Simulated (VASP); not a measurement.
# NbB2: the relaxed cell at several levels

How close do the usual functionals, with and without dispersion, come to the cell of NbB2? The levels: LDA, PBEsol, r2SCAN, r2SCAN + rVV10, SCAN, AM05, rev-vdW-DF2 and HSE06. LASPH is on for some levels and off for others; the table marks which. The start is a cell from a database of measured crystal structures.

Main program and level: VASP 6.6.1; LDA; plane waves and PAW (Nb_sv, B), in the first sound run; inputs show where later runs differ.

The experiments to compare with:

For NbB2, AlB2-type hexagonal (arc-melted polycrystal), “Evidence of unconventional superconductivity in the Ni-doped NbB2 system” (2018, arxiv:1810.09976) gives, by powder XRD, Rietveld: lattice constant a (a of stoichiometric NbB2) 3.1125 ± 0.0005 Å [as-cast arc-melted sample; Rietveld fit of modest quality (S = 4.21)]; lattice constant c (c of stoichiometric NbB2) 3.2653 ± 0.0004 Å [as-cast arc-melted sample; Rietveld fit of modest quality (S = 4.21)].

Most raw output is cut from this account.

## (1) Set-up

Before any relaxation, the start is as follows. Symmetry: P6/mmm, No. 191, hexagonal system. Conventional cell: a = 3.110 Å, b = 3.110 Å, c = 3.270 Å, α = 90.00°, β = 90.00°, γ = 120.00°. Nb has 12 B at 2.43 Å nearest. Nearest to B lie 3 B at 1.80 Å and 6 Nb at 2.43 Å. Farther neighbours are not listed.

Structure file:

```
Nb B
1.0
     3.11000    0.00000    0.00000
    -1.55500    2.69334    0.00000
     0.00000    0.00000    3.27000
Nb B
1 2
Direct
  0.00000 0.00000 0.00000
  0.33333 0.66667 0.50000
  0.66667 0.33333 0.50000
```

## (2) Relaxation with LDA, k-mesh 7×7×6

The start need not lie at this functional's minimum. ISIF = 3 frees volume, shape and positions, and EDIFFG sets the threshold on forces and stress at which the search stops. LDA, the lowest rung, knows the local density alone.

Contents of INCAR:

```
SYSTEM = NbB2
PREC = Accurate
ENCUT = 520
EDIFF = 1E-06
NELM = 100
ISMEAR = -1
SIGMA = 0.05
LREAL = .FALSE.
ALGO = Normal
GGA = CA
NBANDS = 15
LORBIT = 11
LWAVE = .FALSE.
LCHARG = .FALSE.
KPAR = 4
IBRION = 2
NSW = 60
ISIF = 3
EDIFFG = -0.01
```

Contents of POSCAR:

```
NbB2
1.0
    3.1100000000      0.0000000000      0.0000000000
   -1.5550000000      2.6933390058      0.0000000000
    0.0000000000      0.0000000000      3.2700000000
Nb B
1 2
Direct
    0.0000000000      0.0000000000      0.0000000000
    0.3333333333      0.6666666667      0.5000000000
    0.6666666667      0.3333333333      0.5000000000
```

Contents of KPOINTS:

```
Automatic mesh
0
Gamma
7 7 6
0 0 0
```

The projector-augmented-wave data sets are Nb_sv and B (PBE family, release 64).

The run is started by

```console
> mpirun -np 4 vasp_std
```

Elapsed: 7.2 s, on 4 MPI ranks of Intel Xeon 6975P-C (Granite Rapids), shared host; peak memory 0.53 GiB; 26 s of CPU time.

This run has no spin polarisation. Its electron count is odd, so without a moment it is a metal by construction. The k-mesh is coarse for a metal. The PAW data sets were made with PBE, though LDA sets exist; this is a small mismatch. The run keeps the 24 symmetry operations of its start, so it cannot find a distortion of lower symmetry.

Step by step:

| step | energy less that of the first step (eV) | largest force (eV/Å) | pressure (GPa) | volume (Å³) |
| --- | --- | --- | --- | --- |
| 1 | 0.0000 | 0.0000 | -5.68 | 27.39 |
| 2 | 0.0076 | 0.0000 | 9.70 | 26.12 |
| 3 | -0.0129 | 0.0000 | 0.80 | 26.82 |
| 4 | -0.0155 | 0.0000 | 0.20 | 26.89 |
| 5 | -0.0156 | 0.0000 | 0.06 | 26.90 |

| conventional cell, symmetrised | before | after | change |
| --- | --- | --- | --- |
| a (Å) | 3.110 | 3.071 | -1.2 % |
| b (Å) | 3.110 | 3.071 | -1.2 % |
| c (Å) | 3.270 | 3.293 | +0.7 % |
| volume (Å³/atom) | 9.13 | 8.97 | -1.8 % |

Final coordinates:

```
Nb B
1.0
     3.07133    0.00000    0.00000
    -1.53567    2.65985    0.00000
     0.00000    0.00000    3.29332
Nb B
1 2
Cartesian
  0.0000 0.0000 0.0000
  0.0000 1.7732 1.6467
  1.5357 0.8866 1.6467
```

This step gave:

* electrons: 19
* bands: 15
* irreducible k-points: 32
* symmetry operations: 24
* free energy (TOTEN): -28.35 eV
* energy at zero smearing: -28.34 eV
* Fermi energy: 12.85 eV
* pressure: 0.06166 GPa
* metallic: yes
* SCF cycles over all ionic steps: 39

It ends with forces that vanish by symmetry and a pressure of 0.06 GPa. The volume lies -1.8 % from that of the database's start, which holds the thermal and zero-point expansion of its experiment. The conventional cell has a = 3.071 and c = 3.293 Å.

## (3) Relaxation with PBEsol, k-mesh 7×7×6

This step: PBEsol; plane waves and PAW (Nb_sv, B) (VASP 6.6.1).

PBEsol restores the gradient expansion of exchange and is tuned for the cells of solids.

INCAR, as its differences from that of step 2:

```diff
@@ -9,3 +9,3 @@
 ALGO = Normal
-GGA = CA
+GGA = PS
 NBANDS = 15
```

POSCAR is that of step 2.

KPOINTS is that of step 2.

The run is started by

```console
> mpirun -np 4 vasp_std
```

The job ended after 7.2 s (4 MPI ranks; peak memory 0.55 GiB; 26 s of CPU time).

The PAW data sets were made with PBE, which is usual practice but a small mismatch for other functionals.

Step by step:

| step | energy less that of the first step (eV) | largest force (eV/Å) | pressure (GPa) | volume (Å³) |
| --- | --- | --- | --- | --- |
| 1 | 0.0000 | 0.0000 | -1.18 | 27.39 |
| 2 | -0.0037 | 0.0000 | 2.00 | 27.12 |
| 3 | -0.0039 | 0.0000 | 1.46 | 27.17 |
| 4 | -0.0046 | 0.0000 | -0.69 | 27.38 |
| 5 | -0.0050 | 0.0000 | 0.06 | 27.30 |

| conventional cell, symmetrised | before | after | change |
| --- | --- | --- | --- |
| a (Å) | 3.110 | 3.089 | -0.7 % |
| b (Å) | 3.110 | 3.089 | -0.7 % |
| c (Å) | 3.270 | 3.303 | +1.0 % |
| volume (Å³/atom) | 9.13 | 9.10 | -0.3 % |

The relaxed structure:

```cif
data_structure
_symmetry_space_group_name_H-M 'P 1'
_symmetry_Int_Tables_number 1
_cell_length_a 3.0891
_cell_length_b 3.0891
_cell_length_c 3.3034
_cell_angle_alpha 90.000
_cell_angle_beta 90.000
_cell_angle_gamma 120.000
_cell_volume 27.30
loop_
_atom_site_label
_atom_site_type_symbol
_atom_site_fract_x
_atom_site_fract_y
_atom_site_fract_z
_atom_site_occupancy
Nb1 Nb 0.00000 0.00000 0.00000 1
B2 B 0.33333 0.66667 0.50000 1
B3 B 0.66667 0.33333 0.50000 1
```

Numbers from this step:

```yaml
free_energy_toten: -27.39 eV
energy_at_zero_smearing: -27.39 eV
fermi_energy: 12.80 eV
pressure: 0.05903 GPa
scf_cycles_over_all_ionic_steps: 40
```

It ends at 9.100 Å³/atom, -0.3 % from the start, with 0.06 GPa left. The conventional cell has a = 3.089 and c = 3.303 Å.

## (4) Relaxation with r2SCAN, k-mesh 7×7×6

This step: r2SCAN; plane waves and PAW (Nb_sv, B) (VASP 6.6.1).

r2SCAN adds the kinetic-energy density, costs more than a GGA and is run with LASPH.

INCAR, as its differences from that of step 3:

```diff
@@ -9,3 +9,4 @@
 ALGO = Normal
-GGA = PS
+METAGGA = R2SCAN
+LASPH = .TRUE.
 NBANDS = 15
```

POSCAR is that of step 3.

KPOINTS is that of step 3.

The run is started by

```console
> mpirun -np 4 vasp_std
```

It took 27 s on 4 MPI ranks; peak memory 0.57 GiB; 1.7 min of CPU time.

Relaxation path:

| step | energy less that of the first step (eV) | largest force (eV/Å) | pressure (GPa) | volume (Å³) |
| --- | --- | --- | --- | --- |
| 1 | 0.0000 | 0.0000 | 3.11 | 27.39 |
| 2 | -0.0071 | 0.0000 | -4.10 | 28.09 |
| 3 | -0.0092 | 0.0000 | -1.84 | 27.86 |
| 4 | -0.0129 | 0.0000 | 0.28 | 27.69 |
| 5 | -0.0131 | 0.0000 | -0.10 | 27.72 |

| conventional cell, symmetrised | before | after | change |
| --- | --- | --- | --- |
| a (Å) | 3.110 | 3.096 | -0.5 % |
| b (Å) | 3.110 | 3.096 | -0.5 % |
| c (Å) | 3.270 | 3.340 | +2.1 % |
| volume (Å³/atom) | 9.13 | 9.24 | +1.2 % |

The relaxed structure:

```xyz
3
Lattice="3.0960 0.0000 0.0000 -1.5480 2.6812 0.0000 0.0000 0.0000 3.3396" Properties=species:S:1:pos:R:3 pbc="T T T"
Nb    0.0000    0.0000    0.0000
B     0.0000    1.7875    1.6698
B     1.5480    0.8937    1.6698
```

It ends at 9.241 Å³/atom, +1.2 % from the start, with -0.10 GPa left. The conventional cell has a = 3.096 and c = 3.340 Å.

## (5) Relaxation with r2SCAN + rVV10, k-mesh 7×7×6

This step: r2SCAN with rVV10; plane waves and PAW (Nb_sv, B) (VASP 6.6.1).

LUSE_VDW switches on a nonlocal correlation term for dispersion.

INCAR, as its differences from that of step 4:

```diff
@@ -10,2 +10,6 @@
 METAGGA = R2SCAN
+LUSE_VDW = .TRUE.
+IVDW_NL = 2
+BPARAM = 11.95
+CPARAM = 0.0093
 LASPH = .TRUE.
```

POSCAR is that of step 4.

KPOINTS is that of step 4.

The run is started by

```console
> mpirun -np 4 vasp_std
```

It took 71 s on 4 MPI ranks; peak memory 0.86 GiB; 4.6 min of CPU time.

Relaxation path:

| step | energy less that of the first step (eV) | largest force (eV/Å) | pressure (GPa) | volume (Å³) |
| --- | --- | --- | --- | --- |
| 1 | 0.0000 | 0.0000 | 2.18 | 27.39 |
| 2 | -0.0076 | 0.0000 | -2.88 | 27.88 |
| 3 | -0.0081 | 0.0000 | -1.97 | 27.79 |
| 4 | -0.0101 | 0.0000 | 0.90 | 27.55 |
| 5 | -0.0108 | 0.0000 | -0.06 | 27.63 |

| conventional cell, symmetrised | before | after | change |
| --- | --- | --- | --- |
| a (Å) | 3.110 | 3.094 | -0.5 % |
| b (Å) | 3.110 | 3.094 | -0.5 % |
| c (Å) | 3.270 | 3.334 | +2.0 % |
| volume (Å³/atom) | 9.13 | 9.21 | +0.9 % |

Final coordinates:

```xyz
3
Lattice="3.0937 0.0000 0.0000 -1.5469 2.6792 0.0000 0.0000 0.0000 3.3339" Properties=species:S:1:pos:R:3 pbc="T T T"
Nb    0.0000    0.0000    0.0000
B     0.0000    1.7862    1.6670
B     1.5469    0.8931    1.6670
```

It ends at 9.211 Å³/atom, +0.9 % from the start, with -0.06 GPa left. The conventional cell has a = 3.094 and c = 3.334 Å. Against plain r2SCAN, the dispersion term moves a by -0.1 % and c by -0.2 %.

## (6) Relaxation with SCAN, k-mesh 7×7×6

This step: SCAN; plane waves and PAW (Nb_sv, B) (VASP 6.6.1).

SCAN adds the kinetic-energy density; it is numerically more delicate than r2SCAN.

INCAR, as its differences from that of step 5:

```diff
@@ -9,7 +9,3 @@
 ALGO = Normal
-METAGGA = R2SCAN
-LUSE_VDW = .TRUE.
-IVDW_NL = 2
-BPARAM = 11.95
-CPARAM = 0.0093
+METAGGA = SCAN
 LASPH = .TRUE.
```

POSCAR is that of step 5.

KPOINTS is that of step 5.

The run is started by

```console
> mpirun -np 4 vasp_std
```

Wall time 32 s (4 MPI ranks); peak memory 0.57 GiB; 2 min of CPU time.

It ends at 9.196 Å³/atom, +0.7 % from the start, with -0.05 GPa left. The conventional cell has a = 3.085 and c = 3.347 Å.

## (7) Relaxation with AM05, k-mesh 7×7×6

This step: AM05; plane waves and PAW (Nb_sv, B) (VASP 6.6.1).

AM05 is built from the electron gas and the surface model, and does well on lattice constants.

INCAR, as its differences from that of step 6:

```diff
@@ -9,4 +9,3 @@
 ALGO = Normal
-METAGGA = SCAN
-LASPH = .TRUE.
+GGA = AM
 NBANDS = 15
```

POSCAR is that of step 6.

KPOINTS is that of step 6.

The run is started by

```console
> mpirun -np 4 vasp_std
```

Wall time 11 s (4 MPI ranks); peak memory 0.55 GiB.

It ends at 9.060 Å³/atom, -0.8 % from the start, with 0.06 GPa left. The conventional cell has a = 3.088 and c = 3.290 Å.

## (8) Relaxation with rev-vdW-DF2, k-mesh 7×7×6

This step: rev-vdW-DF2; plane waves and PAW (Nb_sv, B) (VASP 6.6.1).

rev-vdW-DF2 revises the exchange of vdW-DF2 for solids.

INCAR, as its differences from that of step 7:

```diff
@@ -9,3 +9,9 @@
 ALGO = Normal
-GGA = AM
+GGA = MK
+AGGAC = 0
+LUSE_VDW = .TRUE.
+PARAM1 = 0.1234
+PARAM2 = 0.711357
+ZAB_VDW = -1.8867
+LASPH = .TRUE.
 NBANDS = 15
```

POSCAR is that of step 7.

KPOINTS is that of step 7.

The run is started by

```console
> mpirun -np 4 vasp_std
```

It took 71 s on 4 MPI ranks; peak memory 1.1 GiB; 4.7 min of CPU time.

It ends at 9.234 Å³/atom, +1.1 % from the start, with -0.09 GPa left. The conventional cell has a = 3.095 and c = 3.340 Å.

## (9) Starting orbitals for the hybrid

This step: LDA; plane waves and PAW (Nb_sv, B) (VASP 6.6.1).

A hybrid converges badly from random orbitals, so a cheap semilocal run writes a WAVECAR on the same mesh first.

Contents of INCAR:

```
SYSTEM = NbB2
PREC = Accurate
ENCUT = 520
EDIFF = 1E-05
NELM = 100
ISMEAR = -1
SIGMA = 0.05
LREAL = .FALSE.
ALGO = Normal
GGA = CA
NBANDS = 15
LORBIT = 11
LWAVE = .TRUE.
LCHARG = .FALSE.
KPAR = 4
```

POSCAR is that of step 8.

Contents of KPOINTS:

```
Automatic mesh
0
Gamma
5 5 4
0 0 0
```

The run is started by

```console
> mpirun -np 4 vasp_std
```

Wall time 1.6 s (4 MPI ranks); peak memory 0.47 GiB.

At this level the cell is under a tension of 6.1 GPa, so at these settings it is away from equilibrium.

Numbers from this step:

- SCF cycles: 11
- irreducible k-points: 15
- free energy (TOTEN): -28.39 eV
- energy at zero smearing: -28.39 eV
- Fermi energy: 12.33 eV
- pressure: -6.098 GPa

## (10) Relaxation with HSE06, k-mesh 5×5×4

This step: HSE06; plane waves and PAW (Nb_sv, B) (VASP 6.6.1).

HSE06 mixes in a quarter of exact exchange at short range, at far higher cost; in semiconductors this cures much of the gap error, while metals seldom gain.

Contents of INCAR:

```
SYSTEM = NbB2
PREC = Accurate
ENCUT = 520
EDIFF = 1E-06
NELM = 100
ISMEAR = -1
SIGMA = 0.05
LREAL = .FALSE.
ALGO = Normal
LHFCALC = .TRUE.
AEXX = 0.25
GGA = PE
HFSCREEN = 0.2
LASPH = .TRUE.
NBANDS = 15
PRECFOCK = Fast
LORBIT = 11
LWAVE = .FALSE.
LCHARG = .FALSE.
KPAR = 4
IBRION = 2
NSW = 60
ISIF = 3
EDIFFG = -0.01
```

POSCAR is that of step 9.

KPOINTS is that of step 9.

The WAVECAR or CHGCAR of an earlier step is read.

The run is started by

```console
> mpirun -np 4 vasp_std
```

The job ended after 5.6 min (4 MPI ranks; peak memory 0.94 GiB; 22 min of CPU time).

It ends at 9.080 Å³/atom, -0.6 % from the start, with -0.08 GPa left. The conventional cell has a = 3.107 and c = 3.259 Å.

## (11) The cells as a table

This step: relaxed cells at several levels; plane waves and PAW (VASP 6.6.1).

No new run; the numbers come from the runs before.

Lengths are those of the conventional cell; cost is the wall time of each run, as given at its step, times its ranks, without the set-up around it; LASPH differs between rows, which moves results and costs too. Results by level, by row:

| level | volume (Å³/atom) | change from the start (%) | a (Å) | c (Å) | cost (core minutes) | LASPH |
| --- | --- | --- | --- | --- | --- | --- |
| LDA | 8.97 | -1.8 | 3.071 | 3.293 | 0.48 | off |
| PBEsol | 9.1 | -0.3 | 3.089 | 3.303 | 0.48 | off |
| r2SCAN | 9.24 | 1.2 | 3.096 | 3.34 | 1.8 | on |
| r2SCAN + rVV10 | 9.21 | 0.9 | 3.094 | 3.334 | 4.73 | on |
| SCAN | 9.2 | 0.7 | 3.085 | 3.347 | 2.13 | on |
| AM05 | 9.06 | -0.8 | 3.088 | 3.29 | 0.733 | off |
| rev-vdW-DF2 | 9.23 | 1.1 | 3.095 | 3.34 | 4.73 | on |
| HSE06 | 9.08 | -0.6 | 3.107 | 3.259 | 22.5 | on |

## (12) What came out

| Item | Value |
| --- | --- |
| volume, LDA | 8.968 Å³/atom |
| volume, PBEsol | 9.100 Å³/atom |
| volume, r2SCAN | 9.241 Å³/atom |
| volume, r2SCAN + rVV10 | 9.211 Å³/atom |
| volume, SCAN | 9.196 Å³/atom |
| volume, AM05 | 9.060 Å³/atom |
| volume, rev-vdW-DF2 | 9.234 Å³/atom |
| volume, HSE06 | 9.080 Å³/atom |

In words: For NbB2 the levels give volumes between 8.968 Å³/atom (LDA) and 9.241 Å³/atom (r2SCAN), a spread of 3.0 %, while the cost of the finished runs spans a factor of 47. Within 1 % of experiment on every length: AM05 and HSE06. The nearest, HSE06, took 31 times the core time of AM05 and lowers the largest miss from 0.77 to 0.21 %. Thermal and zero-point expansion, often some tenths of a per cent in length, bear on this order: with the measured lengths lowered by an assumed 0.4 % the nearest is still HSE06. The costs hold the number of ionic steps as well as the price of the functional. The closing table has room for seven levels; rev-vdW-DF2 stands in the table of levels alone. Adding rVV10 to r2SCAN changes the volume by -0.3 % (a by -0.1 % and c by -0.2 %). Within 0.02 Å all end in space group P6/mmm; the runs can't lower the symmetry of the start. The k-sampling is coarse for a metal, so the Fermi level, pressures and the shape of the cell carry errors. LASPH is on for some levels and off for others, so differences between them are not the functional's alone. Each is a single relaxation on the plane waves of the start cell, so larger changes of volume carry a basis-set error that was not tested here.

Calculation against experiment:

```
              quantity  measured             LDA          PBEsol          r2SCAN  r2SCAN + rVV10            SCAN            AM05           HSE06
lattice constant a (Å)    3.1125  3.071 (-1.3 %)  3.089 (-0.8 %)  3.096 (-0.5 %)  3.094 (-0.6 %)  3.085 (-0.9 %)  3.088 (-0.8 %)  3.107 (-0.2 %)
lattice constant c (Å)    3.2653  3.293 (+0.9 %)  3.303 (+1.2 %)  3.340 (+2.3 %)  3.334 (+2.1 %)  3.347 (+2.5 %)  3.290 (+0.8 %)  3.259 (-0.2 %)
```

Measured values from arxiv:1810.09976 (2018).

Verdict: For the lattice constant a, of the levels listed nearest comes HSE06 (-0.2 %, good agreement) and farthest LDA (-1.3 %, fair agreement). For the lattice constant c, of the levels listed nearest comes HSE06 (-0.2 %, good agreement) and farthest SCAN (+2.5 %, a clear miss). The grades are ours: good and fair within 0.7 and 1.5 % for the lattice constant a and 0.8 and 2 % for the lattice constant c. For lattice constants the calculation has a static lattice, without zero-point motion or thermal expansion.

[Lines on the potential files, build, host, timing and source positions are cut from VASP's logs without a mark.]

[Logs are printed without paths, hosts, clocks, repeated set-up lines and the standing remarks that a program may print on its own settings, such as how far it seeks lower states.]

[Hosts, paths, dates, database ids (printed as entryN), source tags and the programs' standing remarks are cut or masked in the printed files.]

[A measured line is paired with the nearest computed mode of its activity, which favours agreement.]

[In band tables of VASP the shares of atoms and orbitals are scaled to a sum of 1 inside the atoms' spheres.]
